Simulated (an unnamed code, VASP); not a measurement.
# ZrN in two plane-wave programs

One calculation is typed for both programs; each brings its own data sets. How far apart do they land? The cell is taken from a series of runs on this material, whose earlier steps may have relaxed, scaled, displaced or heated it; both programs get it as it stands.

Method: plane waves, with VASP 6.6.1 beside it; RPBE, in the unnamed code.

**1. Set-up**

The structure is cubic, space group Fm-3m (No. 225). Conventional cell: a = 4.618 Å, b = 4.618 Å, c = 4.618 Å, α = 90.00°, β = 90.00°, γ = 90.00°. Nearest to Zr lie 6 N at 2.31 Å. N has 6 Zr at 2.31 Å nearest. Farther neighbours and most contacts between anions are not listed.

**2. The unnamed code: zone-centre phonons, RPBE**

The unnamed code runs on its default PAW (the set named soft_2) files.

Second derivatives magnify differences that forces hide, and they need a tight electronic threshold.

Input file input.yaml:

```yaml
crystal:
  lattice:
    - [0.0, 2.3091881075, 2.3091881075]
    - [2.3091881075, 0.0, 2.3091881075]
    - [2.3091881075, 2.3091881075, 0.0]
  atoms:
    - { symbol: Zr, position: [0.5, 0.5, 0.5] }
    - { symbol: "N", position: [0.0, 0.0, 0.0] }
kpoints:
  mp_grid: { grid: [20, 20, 20] }
hamiltonian:
  xc: rpbe
scf:
  occupations: { method: methfessel_paxton, width: 0.2 }
output:
  eigenvalues: true
phonons:
  method: dfpt
```

The run is started by

```bash
dft run input.yaml --threads 4 --pin off --max-ram 7168MiB --backend cpu --events-out ev --progress --plain --runs-dir out
```

Numbers of over 12 decimals in the logs are rounded to 6 here.

The program printed:

```text
Engine: dft, aarch64-unknown-linux-gnu
Pseudopotentials: kind: paw
Pseudopotential: Zr, paw, valence charge 12, recommended cutoff 420 eV (normal), Zr.paw
Pseudopotential: N, paw, valence charge 5, recommended cutoff 420 eV (normal), N.paw
Functional definition: RPBE
  parameter kappa = 0.804
  parameter beta = 0.066725
  exchange = rpbe_x(kappa = kappa, mu = beta*pi^2/3)
  correlation = pbe_c(beta = beta)
Crystal: 2 atoms, lattice volume = 24.627 Å³
Basis set: ecut = 420 eV, 531 PW (Γ), exchange–correlation on 48×48×48 points (8 copies of the dense FFT grid, shifted against one another)
Bands: 13, of which v1, the nominal top of the filled ones, is band 9 counted from 1 (8 counted from 0)
Symmetry: 48 space group operations
k-points: 641 of 8000 (irreducible under 8 space group operations, time reversal used)
Non-local potential: Zr, projectors of the file, l = 0: 3, l = 1: 2, l = 2: 2, l = 3: 2
Non-local potential: N, projectors of the file, l = 0: 2, l = 1: 2, l = 2: 1
PAW form: soft (Blöchl's): semilocal exchange-correlation on the pseudo side does not see the compensation charge
PAW frozen core: Zr, regenerated for the run's functional, and the local potential with it (the file was generated under x = pbe(κ = 0.804, μ = 0.219515), c = pbe(β = 0.066725))
PAW frozen core: N, regenerated for the run's functional, and the local potential with it (the file was generated under x = pbe(κ = 0.804, μ = 0.219515), c = pbe(β = 0.066725))
PAW one-centre angular grid: Zr, 590 points (default); XC on 64 Gauss nodes
PAW one-centre angular grid: N, 110 points (default); XC on 64 Gauss nodes
Initial density: superposition of atomic densities (neutral atoms: chi_scale 0, normalization atom), corrected by the library's trained network
Initial wavefunctions: pseudopotential atomic-orbital guess
Functional: x = rpbe, c = pbe(β = 0.066725)
SCF iter   1: F=—  HF=-4579.516245 eV  |F-HF|=—  |Δ(HF+E_count)|=         —  Δρ=2.68e-3  dr2=5.89e-4  ethr=1.77e-3  ⟨swp⟩=5.0  Hψ=40260  notcnv=0
preconditioner: auto → none  [metal: Δε(μ)=0.009 eV  Ē_g=18.760 eV  σ=0.200 eV  W_gap=0.04  n_scr=8 (ndim 8)  ℏωp=29.0 eV  f_vac=0.000  D(μ)=0.73/eV (n_scr^D=0)  sad-step TF]
SCF iter   2: F=—  HF=-4579.516028 eV  |F-HF|=—  |Δ(HF+E_count)|=   2.18e-4  S|Δr|=    0.00e0  Δρ=1.49e-3  dr2=2.76e-4  ethr=3.46e-6  ⟨swp⟩=2.3  Hψ=17177  notcnv=0
SCF iter   3: F=—  HF=-4579.516069 eV  |F-HF|=—  |Δ(HF+E_count)|=   4.14e-5  S|Δr|=    0.00e0  Δρ=2.69e-4  dr2=1.23e-5  ethr=1.62e-6  ⟨swp⟩=2.2  Hψ=12375  notcnv=0
SCF iter   4: F=—  HF=-4579.516066 eV  |F-HF|=—  |Δ(HF+E_count)|=   2.84e-6  S|Δr|=    0.00e0  Δρ=3.48e-5  dr2=1.06e-7  ethr=7.24e-8  ⟨swp⟩=2.0  Hψ=13533  notcnv=0
SCF iter   5: F=—  HF=-4579.516067 eV  |F-HF|=—  |Δ(HF+E_count)|=   9.07e-7  S|Δr|=    0.00e0  Δρ=7.93e-6  dr2=9.33e-9  ethr=6.23e-10  ⟨swp⟩=2.7  Hψ=13718  notcnv=0
SCF iter   6: F=—  HF=-4579.516067 eV  |F-HF|=—  |Δ(HF+E_count)|=  4.74e-10  S|Δr|=    0.00e0  Δρ=1.94e-6  dr2=8.24e-10  ethr=5.49e-11  ⟨swp⟩=2.0  Hψ=13721  notcnv=0
SCF iter   7: F=-4579.516067 eV  HF=-4579.516067 eV  |F-HF|=3.64e-12  |Δ(HF+E_count)|=  2.76e-10  S|Δr|=    0.00e0  Δρ=1.83e-7  dr2=2.89e-12  ethr=1.00e-12  ⟨swp⟩=4.4  Hψ=40051  notcnv=0
SCF 1 converged in 7 iterations: F = -4579.516067 eV  dr2 = 2.89e-12
  greatest PAW one-centre occupation: 0.995 electrons in one spin orbital (limit 2), on the Zr atom at site 0 (counted from 0), in its partial waves of l = 0
DFPT response loops at Γ: preconditioner auto → Kerker (q_TF=auto, 2.565 Å⁻¹) (partly filled bands, converged f_vac=0.000); β = 1.00, the filter's whole step (`scf.mixing.beta` (0.50) is not read by the response loops under this deck's `scf.mixing.preconditioner`; to damp them name `kerker` or `kerker_dos`, under which they read `scf.mixing.beta`, and type it under 1.00, their step now; both keys bind the ground state too); Broyden in place of MSR1
SCF converged after 7 iterations
Stability not checked: this state was not tested for a lower state beside it, because cold or Methfessel-Paxton smearing, or corrected tetrahedra, fill the levels in a way that the test cannot read (fill_not_monotonic; see scf.lower_state_search)
Free energy (F): -4579.516067 eV
Harris-Foulkes:  -4579.516067 eV  (|F-HF|=3.64e-12)
Internal energy: -4579.515719 eV  (E = F + TS)
E sigma→0 (E₀):  -4579.515980 eV
Entropy (-TS):   -0.000348 eV (-0.174 meV/atom)
Fermi energy:    17.415421 eV
Step filling:    the computed levels leave a gap of 0.0000 eV = 0.0 smearing widths at the electron count; against every level under it full and every level over it empty, smearing changes F+E_penalty+E_count by -0.538 meV and its σ→0 estimate by -0.451 meV
--- Per-component energies (eV) ---
  E_band       = -31.480863
  E_kinetic    = 466.172777
  E_local      = -633.950495  (includes V_loc(G=0)·N_el)
  E_nonlocal   = 121.550204
  E_hartree    = 190.967459
  E_xc         = -224.296131
  E_vxc        = -270.294805  (∫ρ·V_xc dr)
  E_paw        = -3088.062578  (= ΣΔE_a)
  E_vpaw       = -96.893555  (= ΣTr[D̂ρ^β])
  E_aug_tail   = 0.000114  (compensation charges beyond the density's cutoff)
  E_ewald      = -1411.801151
  E_core_change = -0.095918  (= ΣΔE_core)
  E_smearing   = -0.000348  (= −TS)
  E_closure    = -0.000000  (closes the sum)
  Σ components = -4579.516067   (vs F -4579.516067, Δ=0.00e0)
--- Band table (eV; the first three rows and the last of 641) ---
  k-point 0: bands = [... 5 lower, 14.7469, 14.7469, 14.7469, 17.0010, 17.0010, 17.0010, 18.9152, 18.9152]
  k-point 1: bands = [... 5 lower, 14.5212, 14.5965, 14.5965, 17.0781, 17.0781, 17.0818, 19.1014, 19.1014]
  k-point 2: bands = [... 5 lower, 13.9671, 14.2257, 14.2257, 17.2511, 17.2833, 17.2833, 19.6013, 19.6013]
  k-point 640: bands = [... 5 lower, 12.0297, 12.6566, 12.6566, 18.3802, 18.3802, 21.7614, 21.7844, 23.1123]
--- Phonons (Γ-DFPT): 2 representative perturbations + reference, on 641 of 8000 k-points (Σ response iterations 6) ---
  k mesh reduced under 8 symmetry operations, with k and −k counted as one. Each operation leaves every solved perturbation unchanged. A smaller set is not used because it would not reduce the number of displacements times k-points to solve
  ASR residual: 1.574e-4 → 0.000e0 eV/Å²; symmetrization residual: 8.899e-7 eV/Å²
  ASR residual per site (eV/Å²): 1.57e-4 8.55e-5
  Γ frequencies (cm⁻¹): 0.00 0.00 0.00 463.57 463.57 463.57
  non-analytic LO–TO correction: not included (Born effective charges unavailable; polar crystals: no LO–TO splitting at Γ)
```

It took 26 s on 4 threads of Arm Neoverse N1, shared host; peak memory 0.92 GiB.

**3. VASP: zone-centre phonons, RPBE**

The same cell, functional, mesh and smearing now go to VASP, with its own data sets.

Lines of VASP's logs that name or quote its potential files are left out.

Input file INCAR:

```
SYSTEM = ZrN
PREC = Accurate
ENCUT = 600
EDIFF = 1E-08
NELM = 120
ISMEAR = 1
SIGMA = 0.2
LREAL = .FALSE.
ALGO = Normal
GGA = RP
NBANDS = 14
LASPH = .TRUE.
LORBIT = 11
LWAVE = .FALSE.
LCHARG = .FALSE.
ISIF = 2
IBRION = 8
GGA_COMPAT = .FALSE.
KPAR = 2
```

Input file POSCAR:

```
ZrN
1.0
    0.0000000000      2.3091881075      2.3091881075
    2.3091881075      0.0000000000      2.3091881075
    2.3091881075      2.3091881075      0.0000000000
Zr N
1 1
Direct
    0.5000000000      0.5000000000      0.5000000000
    0.0000000000      0.0000000000      0.0000000000
```

Input file KPOINTS:

```
Automatic mesh
0
Gamma
20 20 20
0 0 0
```

The projector-augmented-wave data sets are Zr_sv and N (PBE family, release 64).

The run is started by

```bash
mpirun -np 2 vasp_std
```

The program printed:

```text
[banner, memory and clock lines left out]
running    2 mpi-ranks, on    1 nodes
 distrk:  each k-point on    1 cores,    2 groups
 distr:  one band on    1 cores,    1 groups

 POSCAR found type information on POSCAR ZrN
 POSCAR found :  2 types and       2 ions
|                                                                             |
|               ----> ADVICE to this user running VASP <----                  |
|                                                                             |
|     You enforced a specific xc type in the INCAR file but a different       |
|     [... a line on the potential file left out ...]
|     I HOPE YOU KNOW WHAT YOU ARE DOING!                                     |
|                                                                             |

 LDA part: xc-table for (Slater+PW92), standard interpolation
 POSCAR, INCAR and KPOINTS ok, starting setup
 FFT: planning ... GRIDC
 FFT: planning ... GRID_SOFT
 FFT: planning ... GRID
 WAVECAR not read
 entering main loop
       N       E                     dE             d eps       ncg     rms          rms(c)
DAV:   1     0.124368283598E+03    0.12437E+03   -0.97765E+03  7192   0.133E+03
DAV:   2    -0.153319334747E+02   -0.13970E+03   -0.13134E+03  9120   0.350E+02
DAV:   3    -0.227328114164E+02   -0.74009E+01   -0.73362E+01 12046   0.739E+01
DAV:   4    -0.228198665745E+02   -0.87055E-01   -0.87019E-01  8358   0.613E+00
DAV:   5    -0.228214848596E+02   -0.16183E-02   -0.16182E-02  9840   0.574E-01    0.205E+01
DAV:   6    -0.195177133308E+02    0.33038E+01   -0.90916E+00  8290   0.293E+01    0.745E+00
DAV:   7    -0.194232199843E+02    0.94493E-01   -0.74538E-01  8546   0.770E+00    0.625E+00
DAV:   8    -0.194158691208E+02    0.73509E-02   -0.28094E-01  8212   0.515E+00    0.347E+00
DAV:   9    -0.193997244206E+02    0.16145E-01   -0.66910E-02  8104   0.244E+00    0.872E-01
DAV:  10    -0.193999147324E+02   -0.19031E-03   -0.16001E-03  9542   0.494E-01    0.322E-01
DAV:  11    -0.193998374840E+02    0.77248E-04   -0.56784E-04  8112   0.233E-01    0.805E-02
DAV:  12    -0.193998301636E+02    0.73204E-05   -0.17982E-05  8808   0.354E-02    0.194E-03
DAV:  13    -0.193998299209E+02    0.24271E-06   -0.26823E-07  9998   0.556E-03    0.928E-04
DAV:  14    -0.193998299160E+02    0.49445E-08   -0.89529E-09  6166   0.123E-03
   1 F= -.19399830E+02 E0= -.19399714E+02  d E =-.347520E-03
 Linear response reoptimize wavefunctions to high precision
DAV:   1    -0.193998299194E+02   -0.34390E-08   -0.46402E-09  8228   0.763E-04
DAV:   2    -0.193998299194E+02   -0.34106E-11   -0.97730E-11  4364   0.104E-04
 Linear response DOF=           2
 Linear response progress:
  Degree of freedom:   1/  2
       N       E                     dE             d eps       ncg     rms          rms(c)
RMM:   1    -0.678883619586E+00   -0.67888E+00    0.20512E+00 22448   0.136E+01
RMM:   2    -0.640425001485E+00    0.38459E-01   -0.12374E-01 28901   0.251E+00    0.152E-01
RMM:   3    -0.641646242815E+00   -0.12212E-02   -0.26366E-02 33899   0.781E-01    0.454E-02
RMM:   4    -0.642901622714E+00   -0.12554E-02   -0.50038E-03 40735   0.311E-01    0.348E-02
RMM:   5    -0.643306558697E+00   -0.40494E-03   -0.82029E-04 41065   0.131E-01    0.150E-02
RMM:   6    -0.643350857170E+00   -0.44298E-04   -0.17069E-04 42045   0.586E-02    0.360E-03
RMM:   7    -0.643343664391E+00    0.71928E-05   -0.34923E-05 44210   0.257E-02    0.146E-03
RMM:   8    -0.643342331452E+00    0.13329E-05   -0.15380E-05 44689   0.125E-02    0.116E-03
RMM:   9    -0.643339229985E+00    0.31015E-05   -0.85294E-06 42355   0.717E-03    0.840E-04
RMM:  10    -0.643338112862E+00    0.11171E-05   -0.56838E-06 44421   0.427E-03    0.167E-04
RMM:  11    -0.643339210328E+00   -0.10975E-05   -0.63968E-06 45881   0.260E-03    0.216E-04
RMM:  12    -0.643338984592E+00    0.22574E-06   -0.30121E-06 46854   0.181E-03    0.246E-04
RMM:  13    -0.643339314713E+00   -0.33012E-06   -0.37999E-06 42161   0.138E-03    0.722E-05
RMM:  14    -0.643338834024E+00    0.48069E-06   -0.70683E-07 43870   0.103E-03    0.135E-04
RMM:  15    -0.643338976804E+00   -0.14278E-06   -0.19356E-06 45509   0.794E-04    0.161E-04
RMM:  16    -0.643338916109E+00    0.60695E-07   -0.25057E-07 41137   0.658E-04    0.116E-04
RMM:  17    -0.643339294367E+00   -0.37826E-06   -0.16815E-06 44459   0.519E-04    0.124E-04
RMM:  18    -0.643339247941E+00    0.46426E-07   -0.16417E-07 45995   0.425E-04    0.129E-04
RMM:  19    -0.643339142531E+00    0.10541E-06   -0.12655E-06 39091   0.366E-04    0.135E-04
 first order change of Fermi-energy   0.16858E-03
 force on displaced ion       1 direction 1 :  -9.757   0.000   0.000
 Linear response progress:
  Degree of freedom:   2/  2
       N       E                     dE             d eps       ncg     rms          rms(c)
RMM:   1    -0.240397356676E+00   -0.24040E+00    0.39176E-02 40440   0.267E+00
RMM:   2    -0.228923154164E+00    0.11474E-01   -0.62477E-03 32765   0.555E-01    0.122E-01
RMM:   3    -0.230227445670E+00   -0.13043E-02   -0.21377E-03 34794   0.213E-01    0.641E-02
RMM:   4    -0.231757815669E+00   -0.15304E-02   -0.60521E-04 33016   0.144E-01    0.205E-02
RMM:   5    -0.231875828085E+00   -0.11801E-03   -0.19597E-04 38591   0.588E-02    0.466E-03
RMM:   6    -0.231901024107E+00   -0.25196E-04   -0.35275E-05 40931   0.203E-02    0.332E-03
RMM:   7    -0.231896817780E+00    0.42063E-05   -0.30949E-06 38622   0.102E-02    0.116E-03
RMM:   8    -0.231903524553E+00   -0.67068E-05   -0.40194E-06 41691   0.443E-03    0.596E-04
RMM:   9    -0.231906186368E+00   -0.26618E-05    0.93538E-06 41915   0.218E-03    0.182E-04
RMM:  10    -0.231905805388E+00    0.38098E-06   -0.84551E-07 43474   0.104E-03    0.536E-05
RMM:  11    -0.231905824038E+00   -0.18649E-07    0.52690E-07 43261   0.498E-04    0.154E-05
RMM:  12    -0.231905859958E+00   -0.35921E-07   -0.62655E-07 44030   0.260E-04    0.109E-05
RMM:  13    -0.231905872125E+00   -0.12167E-07   -0.19965E-07 45077   0.141E-04    0.731E-06
RMM:  14    -0.231905897038E+00   -0.24913E-07   -0.22631E-07 43713   0.866E-05    0.279E-06
RMM:  15    -0.231905882395E+00    0.14643E-07   -0.10232E-07 43273   0.563E-05    0.186E-06
RMM:  16    -0.231905892068E+00   -0.96735E-08   -0.72773E-08 42469   0.421E-05    0.448E-07
 first order change of Fermi-energy  -0.75825E-05
 force on displaced ion       2 direction 1 :  -9.712   0.000   0.000
 Linear response finished
```

Parts of OUTCAR (step 3):

```text
ion  position               nearest neighbor table
   1  0.500  0.500  0.500-   2 2.31   2 2.31   2 2.31   2 2.31   2 2.31   2 2.31
   2  0.000  0.000  0.000-   1 2.31   1 2.31   1 2.31   1 2.31   1 2.31   1 2.31

  LATTYP: Found a face centered cubic cell.
 ALAT       =     4.6183762150

 Subroutine GETGRP returns: Found 48 space group operations
 (whereof 48 operations were pure point group operations)

The static configuration has the point symmetry O_h .

 Found    256 irreducible k-points:

   k-points           NKPTS =    256   k-points in BZ     NKDIM =    256   number of bands    NBANDS=     14

   dimension x,y,z NGX =    28 NGY =   28 NGZ =   28
   dimension x,y,z NGXF=    56 NGYF=   56 NGZF=   56

   ENCUT  =  600.0 eV  44.10 Ry    6.64 a.u.   6.52  6.52  6.52*2*pi/ulx,y,z

   NELECT =      17.0000    total number of electrons

 k-points in reciprocal lattice and weights: Automatic mesh
   0.00000000  0.00000000  0.00000000       0.000
   0.05000000  0.00000000  0.00000000       0.001
   0.10000000  0.00000000  0.00000000       0.001
   0.15000000  0.00000000  0.00000000       0.001
   0.20000000  0.00000000  0.00000000       0.001
   0.25000000  0.00000000  0.00000000       0.001
   0.30000000  0.00000000  0.00000000       0.001
   0.35000000  0.00000000  0.00000000       0.001
   0.40000000  0.00000000  0.00000000       0.001
[...]
-0.30000000  0.50000000  0.20000000       0.002
  -0.25000000  0.50000000  0.25000000       0.001

 average (electrostatic) potential at core
       1 -72.7575       2 -57.9204

  Total        0.0224556      0.0224556      0.0224556      0.0000000      0.0000000      0.0000000
  in kB        1.4609217      1.4609217      1.4609217      0.0000000      0.0000000      0.0000000
  external PRESSURE =       1.4609217 kB  Pullay stress =       0.0000000 kB

  energy-cutoff  :      600.00
  volume of cell :       24.63
      direct lattice vectors                 reciprocal lattice vectors
     0.000000000  2.309188107  2.309188107    -0.216526319  0.216526319  0.216526319
     2.309188107  0.000000000  2.309188107     0.216526319 -0.216526319  0.216526319
     2.309188107  2.309188107  0.000000000     0.216526319  0.216526319 -0.216526319

 POSITION                                       TOTAL-FORCE (eV/Angst)
 -----------------------------------------------------------------------------------
      2.30919      2.30919      2.30919        -0.000000      0.000000      0.000000
      0.00000      0.00000      0.00000         0.000000     -0.000000     -0.000000
 -----------------------------------------------------------------------------------
    total drift:                                0.000000      0.000000      0.000000

 Eigenvectors and eigenvalues of the dynamical matrix
 ----------------------------------------------------

   1 f  =   13.988204 THz    87.890478 2PiTHz  466.596261 cm-1    57.850537 meV
             X         Y         Z           dx          dy          dz
      2.309188  2.309188  2.309188     0.000000    0.216433   -0.294537
      0.000000  0.000000  0.000000     0.000000   -0.551173    0.750075

   2 f  =   13.988204 THz    87.890478 2PiTHz  466.596261 cm-1    57.850537 meV
             X         Y         Z           dx          dy          dz
      2.309188  2.309188  2.309188    -0.365507   -0.000000   -0.000000
      0.000000  0.000000  0.000000     0.930809   -0.000000   -0.000000

   3 f  =   13.988204 THz    87.890478 2PiTHz  466.596261 cm-1    57.850537 meV
             X         Y         Z           dx          dy          dz
      2.309188  2.309188  2.309188     0.000000   -0.294537   -0.216433
      0.000000  0.000000  0.000000     0.000000    0.750075    0.551173

   4 f/i=    0.011065 THz     0.069525 2PiTHz    0.369095 cm-1     0.045762 meV
             X         Y         Z           dx          dy          dz
      2.309188  2.309188  2.309188     0.333296   -0.861437   -0.115084
      0.000000  0.000000  0.000000     0.130878   -0.338267   -0.045191

   5 f/i=    0.011065 THz     0.069525 2PiTHz    0.369095 cm-1     0.045762 meV
             X         Y         Z           dx          dy          dz
      2.309188  2.309188  2.309188     0.869090    0.330361    0.044135
      0.000000  0.000000  0.000000     0.341272    0.129725    0.017331

   6 f/i=    0.011065 THz     0.069525 2PiTHz    0.369095 cm-1     0.045762 meV
             X         Y         Z           dx          dy          dz
      2.309188  2.309188  2.309188     0.000000   -0.123257    0.922612
      0.000000  0.000000  0.000000     0.000000   -0.048400    0.362288

 ELASTIC MODULI CONTR FROM IONIC RELAXATION (kBar)
 Direction    XX          YY          ZZ          XY          YZ          ZX
 --------------------------------------------------------------------------------
 XX           0.0000      0.0000      0.0000      0.0000      0.0000      0.0000
 YY           0.0000      0.0000      0.0000      0.0000      0.0000      0.0000
 ZZ           0.0000      0.0000      0.0000      0.0000      0.0000      0.0000
 XY           0.0000      0.0000      0.0000      0.0000      0.0000      0.0000
 YZ           0.0000      0.0000      0.0000      0.0000      0.0000      0.0000
 ZX           0.0000      0.0000      0.0000      0.0000      0.0000      0.0000
 --------------------------------------------------------------------------------
```

**4. Comparison**

Known differences besides the potentials themselves: the cutoff is 420 eV in the unnamed code and 600 eV in VASP; the unnamed code makes its cores anew for this functional, VASP keeps those of its PBE data sets. Total energies have different zeros and are not compared.

Both answers:

```tsv
quantity	unnamed code	VASP	difference
optical mode 1 to 3 (cm⁻¹)	463.6	466.6	-0.65 %
```

Modes are paired by rising frequency, not by their patterns, so a pair may set unlike modes beside each other; they are those without the splitting of longitudinal modes.

**5. What came out**

* r.m.s. difference of the optical zone-centre modes, each program's sorted by frequency (zone-centre phonons, RPBE): 3.0 cm⁻¹
* difference in optical mode 1 to 3 (zone-centre phonons, RPBE): -0.6 %

The r.m.s. difference of the optical zone-centre modes, each program's sorted by frequency is 3.0 cm⁻¹ (zone-centre phonons, RPBE). Among the rows given in per cent, the largest difference of the zone-centre phonons, RPBE pair is in optical mode 1 to 3, -0.6 %. How closely two codes agree says nothing of how well the functional describes the real material.

[Lines on the potential files, build, host, timing and source positions are cut from VASP's logs without a mark.]

[Logs are printed without paths, hosts, clocks, repeated set-up lines and the standing remarks that a program may print on its own settings, such as how far it seeks lower states.]

[Hosts, paths, dates, database ids (printed as entryN), source tags and the programs' standing remarks are cut or masked in the printed files.]

[VASP runs that did not converge can be left out without a line of their own.]
